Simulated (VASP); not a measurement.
# Si (Fmmm) in VASP: single point with LDA

Aim: the single point of Si with LDA.

Program: VASP 6.6.1. These are calculated values, not measurements. Logs are shortened: lines on timing, memory, paths and dates and some standing lists are left out, and cuts for length are marked.

## (1) The cell of the first run

It takes space group Fmmm (No. 69, orthorhombic). Conventional cell: a = 3.817 Å, b = 9.337 Å, c = 9.337 Å, α = 90.00°, β = 90.00°, γ = 90.00°. Si (site symmetry mm2) is surrounded by 4 Si at 2.20 to 2.37 Å. Si (site symmetry m2m) has 4 Si at 2.37 to 2.47 Å as nearest neighbours.

This isn't the form of Si at room conditions, which is diamond.

## (2) Single point, LDA (mode 8 (404.8 1/cm) frozen in, largest displacement -0.120 Å)

Input file INCAR:

```
PREC     = Accurate       # precision mode
ENCUT    = 520            # plane-wave cutoff, eV
EDIFF    = 1E-7           # SCF threshold, eV
ISMEAR   = 0              # smearing method
SIGMA    = 0.03           # smearing width, eV
LREAL    = F              # projectors in reciprocal space
LASPH    = T              # aspherical terms in the spheres
NELM     = 80             # most SCF steps
ALGO     = Normal         # electronic algorithm
ISIF     = 2              # what is computed and relaxed
LWAVE    = F              # write WAVECAR
LCHARG   = F              # write CHGCAR
GGA      = CA             # functional
NBANDS   = 16             # bands
```

Input file KPOINTS:

```
Automatic mesh
0
Gamma
  10 10 10
```

Input file POSCAR:

```
Si
1.0
   -3.3012718576      3.3012718576      1.9083649472
    3.3012718576     -3.3012718576      1.9083649472
    3.3012718576      3.3012718576     -1.9083649472
Si
4
Direct
    0.1916948637      0.1916948637      0.3833897275
    0.8083051363      0.8083051363      0.6166102725
    0.1659917961      0.8340082039      0.0000000000
    0.8340082039      0.1659917961      0.0000000000
```

Potentials or basis: VASP PAW LDA potentials, release 64 (Si).

Run with:

```console
cat potpaw_LDA.64/Si/POTCAR > POTCAR
mpirun -np 1 vasp_std > vasp.out
```

OUTCAR:

```text
PREC = Accurate
   ENCUT = 520
   EDIFF = 1E-7
   ISMEAR = 0
   LREAL = F
   LASPH = T
   NELM = 80
   ISIF = 2
   GGA = CA

 ion  position               nearest neighbor table
   1  0.192  0.192  0.383-   2 2.20   2 2.20   3 2.37   4 2.37
   2  0.808  0.808  0.617-   1 2.20   1 2.20   4 2.37   3 2.37
   3  0.166  0.834  0.000-   1 2.37   2 2.37   4 2.47   4 2.47   4 3.10
   4  0.834  0.166  0.000-   1 2.37   2 2.37   3 2.47   3 2.47   3 3.10

  LATTYP: Found a body centered tetragonal cell.
 ALAT       =     6.6025437152
 C/A-ratio  =     0.5780696136

  Lattice vectors:

 A1 = (  -3.3012718576,   3.3012718576,   1.9083649472)
 A2 = (   3.3012718576,  -3.3012718576,   1.9083649472)
 A3 = (   3.3012718576,   3.3012718576,  -1.9083649472)

Analysis of symmetry for initial positions (statically):
=====================================================================
 Subroutine PRICEL returns:
 Original cell was already a primitive cell.

 Routine SETGRP: Setting up the symmetry group for a
 body centered tetragonal supercell.

 Subroutine GETGRP returns: Found  8 space group operations
 (whereof  8 operations were pure point group operations)
 out of a pool of 16 trial point group operations.

The static configuration has the point symmetry D_2h.

Analysis of symmetry for dynamics (positions and initial velocities):
=====================================================================
 Subroutine PRICEL returns:
 Original cell was already a primitive cell.

 Routine SETGRP: Setting up the symmetry group for a
 body centered tetragonal supercell.

 Subroutine GETGRP returns: Found  8 space group operations
 (whereof  8 operations were pure point group operations)
 out of a pool of 16 trial point group operations.

The dynamic configuration has the point symmetry D_2h.

 Subroutine INISYM returns: Found  8 space group operations
 (whereof  8 operations are pure point group operations),
 and found     1 'primitive' translations

----------------------------------------------------------------------------------------

                                     Primitive cell

  volume of cell :      83.1925

  direct lattice vectors                    reciprocal lattice vectors
    -3.301271858  3.301271858  1.908364947     0.000000000  0.151456778  0.262004393
     3.301271858 -3.301271858  1.908364947     0.151456778  0.000000000  0.262004393
[... 92 lines left out ...]
   NSW    =      0    number of steps for IOM
   IBRION =     -1    ionic relax: 0-MD 1-quasi-New 2-CG
   NFREE  =      0    steps in history (QN), initial steepest desc. (CG)
   ISIF   =      2    stress and relaxation
   ISYM   =      2    0-nonsym 1-usesym 2-fastsym
   POTIM  = 0.5000    time-step for ionic-motion
   TEBEG  =    0.0;   TEEND  =   0.0 temperature during run
   PSTRESS=    0.0 pullay stress
   NELECT =      16.0000    total number of electrons
   NUPDOWN=      -1.0000    fix difference up-down
   EMIN   =  10.00;   EMAX   =-10.00  energy-range for DOS
   EFERMI =   0.00;   METHOD = LEGACY
   ISMEAR =     0;   SIGMA  =   0.03  broadening in eV -4-tet -1-fermi 0-gaus
   EFERMI_NEDOS =   21; number of points for ismear=-14 and -15
   IALGO  =     38    algorithm
   IMIX   =      4    mixing-type and parameters
     AMIX     =   0.40;   BMIX     =  1.00
     AMIX_MAG =   1.60;   BMIX_MAG =  1.00
  volume/ion in A,a.u.               =      20.80       140.35
  Fermi-wavevector in a.u.,A,eV,Ry     =   0.944975  1.785743 12.149691  0.892977
  Thomas-Fermi vector in A             =   2.072831
   LORBIT       =      0    0 simple, 1 ext, 2 COOP (PROOUT), +10 PAW based schemes
   GGA     = CA    functional components
   LHFCALC =     F    Hartree Fock is set to
   AEXX    =    0.0000 exact exchange contribution
   IVDW    =     0    specifies the selected vdW correction
   LEPSILON=     F    determine dielectric tensor
   LRPA    =     F    only Hartree local field effects (RPA)
 non-spin polarized calculation
 Gauss-broadening in eV      SIGMA  =   0.03
  energy-cutoff  :      520.00
  volume of cell :       83.19
 maximum number of plane-waves:      2261
 NGX is ok and might be reduce to    40
   NGX = 19   NGY = 19   NGZ = 19

 number of electron      16.0000000 magnetization

 Free energy of the ion-electron system (eV)
  ---------------------------------------------------
  ext. energy  EPLUGINS =         0.00000000
  ---------------------------------------------------
  free energy    TOTEN  =       -22.90774948 eV

  energy without entropy =      -22.90764822  energy(sigma->0) =      -22.90769885

 E-fermi :   5.7698     XC(G=0):  -9.3934

 val. band max:        5.7695257984   @ k =   0.5000   0.5000   0.4000
 cond. band min:       5.7842873495   @ k =  -0.2000  -0.2000   0.2000
 fundamental gap:      0.0147615512
 Fermi energy:         5.7698449687

 k-point     1 :       0.0000    0.0000    0.0000
  band No.  band energies     occupation
      1      -6.7005      2.00000
      2      -2.2350      2.00000
      3      -0.1167      2.00000
      4       0.0030      2.00000
      5       1.7508      2.00000
      6       3.0834      2.00000
[... 433 lines left out ...]
      3       0.0249      2.00000
      4       0.0535      2.00000
      5       1.9959      2.00000
      6       3.0408      2.00000
[... 8 lines left out ...]
     15      11.0576      0.00000
     16      12.3541      0.00000

 [... further k-points ...]

------------------------ aborting loop because EDIFF is reached ----------------------------------------

  FORCE on cell =-STRESS in cart. coord.  units (eV):
  Direction    XX          YY          ZZ          XY          YZ          ZX
  --------------------------------------------------------------------------------------
  -------------------------------------------------------------------------------------
  Total       -0.4156104     -0.4156104      2.0097198      1.8334605      0.0000000      0.0000000
  in kB       -8.0041089     -8.0041089     38.7045554     35.3100351      0.0000000      0.0000000
  external PRESSURE =       7.5654458 kB  Pullay stress =       0.0000000 kB

 VOLUME and BASIS-vectors are now :
 -----------------------------------------------------------------------------
  energy-cutoff  :      520.00
  volume of cell :       83.19
      direct lattice vectors                 reciprocal lattice vectors
    -3.301271858  3.301271858  1.908364947     0.000000000  0.151456778  0.262004393
     3.301271858 -3.301271858  1.908364947     0.151456778  0.000000000  0.262004393
     3.301271858  3.301271858 -1.908364947     0.151456778  0.151456778  0.000000000

 POSITION                                       TOTAL-FORCE (eV/Angst)
 -----------------------------------------------------------------------------------
      1.26567      1.26567     -0.00000        -1.536338     -1.536338      0.000000
      2.03560      2.03560      1.90836         1.536338      1.536338     -0.000000
      2.20530     -2.20530      1.90836        -1.172608      1.172608      0.000000
     -2.20530      2.20530      1.90836         1.172608     -1.172608     -0.000000
 -----------------------------------------------------------------------------------
    total drift:                                0.000000      0.000000     -0.000000

  FREE ENERGIE OF THE ION-ELECTRON SYSTEM (eV)
  ---------------------------------------------------
  free  energy   TOTEN  =       -22.9077494814 eV

  energy  without entropy=      -22.9076482201  energy(sigma->0) =      -22.90769885
```

It took 3.7 min on 1 thread of Intel Xeon 6975P-C, shared host; peak memory 0.3 GiB.

Results:

| Quantity | Value |
| --- | --- |
| Free energy | -22.9077 eV |
| Pressure | 0.8 GPa |
| Largest force | 2.173 eV/Å |
| Band gap on the k mesh | none (metal or under the smearing width) |

Forces on the atoms (eV/Å):
```
Si  -1.536 -1.536  0.000
Si   1.536  1.536  0.000
Si  -1.173  1.173  0.000
Si   1.173 -1.173  0.000
```

Caveat: forces of over 1 eV/Å show positions far from the minimum, so gaps and moduli don't describe the material at rest.
